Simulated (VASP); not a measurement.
# Ti2Cd (I4/mmm) in VASP: further runs

Ti2Cd is run at these levels: PBEsol; tasks: single point.

Program: VASP 6.6.1. These are calculated values, not measurements. Logs are shortened: lines on timing, memory, paths and dates and some standing lists are left out, and cuts for length are marked.

## Step 1: The cell of the first run

It takes space group I4/mmm (No. 139, tetragonal). The conventional cell has a = 2.820 Å, b = 2.820 Å, c = 13.287 Å, α = 90.00°, β = 90.00°, γ = 90.00°. Within 3.7 Å of Ti (site symmetry 4mm) lie 8 Ti at 2.79 to 2.82 Å and 4 Cd at 3.08 Å. Cd (site symmetry 4/mmm) has 4 Cd at 2.82 Å and 8 Ti at 3.08 Å within 3.7 Å.

## Step 2: Single point, PBEsol

The input, INCAR:

```
SYSTEM = Ti2Cd
ALGO     = Normal         ! electronic algorithm
EDIFF    = 1E-6           ! SCF threshold, eV
ENCUT    = 520            ! plane-wave cutoff, eV
GGA      = PS             ! functional
ISIF     = 2              ! what is computed and relaxed
ISMEAR   = 0              ! smearing method
LASPH    = .TRUE.         ! aspherical terms in the spheres
LCHARG   = .TRUE.         ! write CHGCAR
LELF     = .TRUE.         ! ELF
LREAL    = .FALSE.        ! projectors in reciprocal space
LVHAR    = .TRUE.       
LWAVE    = .FALSE.        ! write WAVECAR
NBANDS   = 25             ! bands
NELM     = 100            ! most SCF steps
PREC     = Accurate       ! precision mode
SIGMA    = 0.1            ! smearing width, eV
```

The input, KPOINTS:

```
k-points
0
G
  20 20 20
  0 0 0
```

The input, POSCAR:

```
Ti2Cd
1.0
   -1.4098660581      1.4098660581      6.6435443866
    1.4098660581     -1.4098660581      6.6435443866
    1.4098660581      1.4098660581     -6.6435443866
Ti Cd
2 1
Direct
    0.3234844569      0.3234844569      0.0000000000
    0.6765155431      0.6765155431      0.0000000000
    0.0000000000      0.0000000000      0.0000000000
```

Potentials or basis: VASP PAW PBE potentials, release 64 (Ti_sv, Cd).

Run with:

```console
$ cat potpaw_PBE.64/Ti_sv/POTCAR potpaw_PBE.64/Cd/POTCAR > POTCAR
$ mpirun -np 1 vasp_std > vasp.out
```

OUTCAR:

```text
SYSTEM = Ti2Cd
   EDIFF = 1E-6
   ENCUT = 520
   GGA = PS
   ISIF = 2
   ISMEAR = 0
   LASPH = .TRUE.
   LREAL = .FALSE.
   NELM = 100
   PREC = Accurate

 ion  position               nearest neighbor table
   1  0.323  0.323  0.000-   2 2.79   2 2.79   2 2.79   2 2.79   3 3.08   3 3.08   3 3.08   3 3.08

   2  0.677  0.677  0.000-   1 2.79   1 2.79   1 2.79   1 2.79   3 3.08   3 3.08   3 3.08   3 3.08

   3  0.000  0.000  0.000-   2 3.08   2 3.08   2 3.08   1 3.08   2 3.08   1 3.08   1 3.08   1 3.08

  LATTYP: Found a body centered tetragonal cell.
 ALAT       =     2.8197321162
 C/A-ratio  =     4.7121812377

  Lattice vectors:

 A1 = (  -1.4098660581,   1.4098660581,   6.6435443866)
 A2 = (   1.4098660581,  -1.4098660581,   6.6435443866)
 A3 = (   1.4098660581,   1.4098660581,  -6.6435443866)

Analysis of symmetry for initial positions (statically):
=====================================================================
 Subroutine PRICEL returns:
 Original cell was already a primitive cell.

 Routine SETGRP: Setting up the symmetry group for a
 body centered tetragonal supercell.

 Subroutine GETGRP returns: Found 16 space group operations
 (whereof 16 operations were pure point group operations)
 out of a pool of 16 trial point group operations.

The static configuration has the point symmetry D_4h.

Analysis of symmetry for dynamics (positions and initial velocities):
=====================================================================
 Subroutine PRICEL returns:
 Original cell was already a primitive cell.

 Routine SETGRP: Setting up the symmetry group for a
 body centered tetragonal supercell.

 Subroutine GETGRP returns: Found 16 space group operations
 (whereof 16 operations were pure point group operations)
 out of a pool of 16 trial point group operations.

The dynamic configuration has the point symmetry D_4h.

 Subroutine INISYM returns: Found 16 space group operations
 (whereof 16 operations are pure point group operations),
 and found     1 'primitive' translations

----------------------------------------------------------------------------------------

                                     Primitive cell

  volume of cell :      52.8221
[... 85 lines left out ...]
   ISPIN  =      1    spin polarized calculation?
   LNONCOLLINEAR =      F non collinear calculations
   LSORBIT =      F    spin-orbit coupling
   LASPH  =      T    aspherical Exc in radial PAW
   ENCUT  =  520.0 eV  38.22 Ry    6.18 a.u.  12.90 12.90 12.90*2*pi/ulx,y,z
   NELM   =    100;   NELMIN=  2; NELMDL= -5     # of ELM steps
   EDIFF  = 0.1E-05   stopping-criterion for ELM
   LREAL  =      F    real-space projection
   EDIFFG = 0.1E-04   stopping-criterion for IOM
   NSW    =      0    number of steps for IOM
   IBRION =     -1    ionic relax: 0-MD 1-quasi-New 2-CG
   NFREE  =      0    steps in history (QN), initial steepest desc. (CG)
   ISIF   =      2    stress and relaxation
   ISYM   =      2    0-nonsym 1-usesym 2-fastsym
   POTIM  = 0.5000    time-step for ionic-motion
   TEBEG  =    0.0;   TEEND  =   0.0 temperature during run
   PSTRESS=    0.0 pullay stress
   NELECT =      36.0000    total number of electrons
   NUPDOWN=      -1.0000    fix difference up-down
   EMIN   =  10.00;   EMAX   =-10.00  energy-range for DOS
   EFERMI =   0.00;   METHOD = LEGACY
   ISMEAR =     0;   SIGMA  =   0.10  broadening in eV -4-tet -1-fermi 0-gaus
   EFERMI_NEDOS =   21; number of points for ismear=-14 and -15
   IALGO  =     38    algorithm
   IMIX   =      4    mixing-type and parameters
     AMIX     =   0.40;   BMIX     =  1.00
     AMIX_MAG =   1.60;   BMIX_MAG =  1.00
  volume/ion in A,a.u.               =      17.61       118.82
  Fermi-wavevector in a.u.,A,eV,Ry     =   1.440690  2.722509 28.240077  2.075587
  Thomas-Fermi vector in A             =   2.559406
   LORBIT       =      0    0 simple, 1 ext, 2 COOP (PROOUT), +10 PAW based schemes
   GGA     = PS    functional components
   LHFCALC =     F    Hartree Fock is set to
   AEXX    =    0.0000 exact exchange contribution
   IVDW    =     0    specifies the selected vdW correction
   LEPSILON=     F    determine dielectric tensor
   LRPA    =     F    only Hartree local field effects (RPA)
 non-spin polarized calculation
 Gauss-broadening in eV      SIGMA  =   0.10
  energy-cutoff  :      520.00
  volume of cell :       52.82
 maximum number of plane-waves:      1448
 NGX is ok and might be reduce to    54
   NGX = 25   NGY = 25   NGZ = 25

 number of electron      36.0000001 magnetization

 Free energy of the ion-electron system (eV)
  ---------------------------------------------------
  ext. energy  EPLUGINS =         0.00000000
  ---------------------------------------------------
  free energy    TOTEN  =       -18.18253547 eV

  energy without entropy =      -18.17310837  energy(sigma->0) =      -18.17782192

 E-fermi :   6.5642     XC(G=0): -11.8108

 val. band max:        6.5641363080   @ k =  -0.0500  -0.0500   0.0500
 cond. band min:       6.5648399552   @ k =   0.0000   0.0000   0.0000
 fundamental gap:      0.0007036471
 Fermi energy:         6.5641786356

 k-point     1 :       0.0000    0.0000    0.0000
  band No.  band energies     occupation
      1     -50.0129      2.00000
      2     -49.8831      2.00000
      3     -26.5009      2.00000
      4     -26.1420      2.00000
      5     -26.1420      2.00000
      6     -26.0622      2.00000
[... 661 lines left out ...]
     24       9.5201      0.00000
     25       9.8436      0.00000

 [... further k-points ...]

------------------------ aborting loop because EDIFF is reached ----------------------------------------

  FORCE on cell =-STRESS in cart. coord.  units (eV):
  Direction    XX          YY          ZZ          XY          YZ          ZX
  --------------------------------------------------------------------------------------
  -------------------------------------------------------------------------------------
  Total        0.0577286      0.0577286      0.0393744      0.0000000      0.0000000      0.0000000
  in kB        1.7510010      1.7510010      1.1942881      0.0000000      0.0000000      0.0000000
  external PRESSURE =       1.5654301 kB  Pullay stress =       0.0000000 kB

 VOLUME and BASIS-vectors are now :
 -----------------------------------------------------------------------------
  energy-cutoff  :      520.00
  volume of cell :       52.82
      direct lattice vectors                 reciprocal lattice vectors
    -1.409866058  1.409866058  6.643544387     0.000000000  0.354643618  0.075261031
     1.409866058 -1.409866058  6.643544387     0.354643618  0.000000000  0.075261031
     1.409866058  1.409866058 -6.643544387     0.354643618  0.354643618  0.000000000

 POSITION                                       TOTAL-FORCE (eV/Angst)
 -----------------------------------------------------------------------------------
      0.00000      0.00000      4.29817        -0.000000     -0.000000     -0.027439
      0.00000      0.00000      8.98892        -0.000000     -0.000000      0.027439
      0.00000      0.00000      0.00000         0.000000      0.000000      0.000000
 -----------------------------------------------------------------------------------
    total drift:                               -0.000000      0.000000     -0.000000

  FREE ENERGIE OF THE ION-ELECTRON SYSTEM (eV)
  ---------------------------------------------------
  free  energy   TOTEN  =       -18.1825354746 eV

  energy  without entropy=      -18.1731083748  energy(sigma->0) =      -18.17782192
```

stdout:

```text
POSCAR found type information on POSCAR TiCd
 POSCAR found :  2 types and       3 ions
 scaLAPACK will be used
 -----------------------------------------------------------------------------
|                                                                             |
|                                                                             |
|     You enforced a specific xc type in the INCAR file but a different       |
|     I HOPE YOU KNOW WHAT YOU ARE DOING!                                     |
|                                                                             |
 -----------------------------------------------------------------------------

 LDA part: xc-table for (Slater+PW92), standard interpolation
 POSCAR, INCAR and KPOINTS ok, starting setup
 FFT: planning ... GRIDC
 FFT: planning ... GRID_SOFT
 FFT: planning ... GRID
 WAVECAR not read
 entering main loop
```

It took 33 min on 1 thread of Intel Xeon 6975P-C (Granite Rapids), shared host; peak memory 0.99 GiB.

Results:

| Quantity | Value |
| --- | --- |
| Free energy | -18.1825 eV |
| Pressure | 0.2 GPa |
| Largest force | 0.027 eV/Å |
| Band gap on the k mesh | zero (bands 18 and 19 overlap by 0.72 eV) |

Forces on the atoms (eV/Å):
```
Ti   0.000  0.000 -0.027
Ti   0.000  0.000  0.027
Cd   0.000  0.000  0.000
```

Caveat: the PAW data sets were made with another functional, which shifts forces and pressure a little.

## Step 3: Single point, PBEsol

This run uses another cell than the first one, of 18.36 Å³/atom.

The input, INCAR:

```
ALGO = Normal ; EDIFF = 1E-6
ENCUT = 520 ; GGA = PS
ISIF = 2 ; ISMEAR = 0
LASPH = True ; LCHARG = False
LREAL = False ; LWAVE = False
NBANDS = 25 ; NELM = 100
PREC = Accurate ; SIGMA = 0.1
```

The input, KPOINTS:

```
k-points
0
Gamma
  8 8 8
```

The input, POSCAR:

```
Ti2Cd
1.0
   -1.4325000000      1.4325000000      6.7100000000
    1.4325000000     -1.4325000000      6.7100000000
    1.4325000000      1.4325000000     -6.7100000000
Ti Cd
2 1
Direct
    0.3240000000      0.3240000000      0.0000000000
    0.6760000000      0.6760000000      0.0000000000
    0.0000000000      0.0000000000      0.0000000000
```

Potentials or basis: VASP PAW PBE potentials, release 64 (Ti_sv, Cd).

Run with:

```console
$ cat potpaw_PBE.64/Ti_sv/POTCAR potpaw_PBE.64/Cd/POTCAR > POTCAR
$ mpirun -np 1 vasp_std > vasp.out
```

It took 2.8 min on 1 thread of Intel Xeon 6975P-C (Granite Rapids), shared host; peak memory 0.41 GiB.

It converged, with:

| Quantity | Value |
| --- | --- |
| Free energy | -18.1373 eV |
| Pressure | -4.2 GPa |
| Largest force | 0.282 eV/Å |
| Band gap on the k mesh | zero (bands 18 and 19 overlap by 0.58 eV) |

Forces on the atoms (eV/Å):
```
Ti   0.000  0.000 -0.282
Ti   0.000  0.000  0.282
Cd   0.000  0.000  0.000
```

Stress tensor (GPa, compression positive):
```
-4.05  0.00  0.00
 0.00 -4.05  0.00
 0.00  0.00 -4.53
```

Levels at points of the mesh, in eV from the Fermi level:
```tsv
k point	band 15	band 16	band 17	band 18	band 19	band 20	band 21	band 22
(0.00, 0.00, 0.00)	-3.59	-3.20	-1.40	-0.65	0.03	1.42	1.42	1.92
(0.50, 0.00, 0.00)	-2.65	-1.65	-1.33	-0.50	0.31	0.34	1.19	1.22
(0.50, 0.50, 0.00)	-2.03	-1.38	-0.95	-0.02	1.68	1.78	2.12	2.31
(0.50, 0.50, 0.50)	-5.33	-1.99	-1.38	0.00	0.15	1.33	1.33	2.00
```

Caveat: the cell stands under tension; the PAW data sets were made with another functional, which shifts forces and pressure a little.
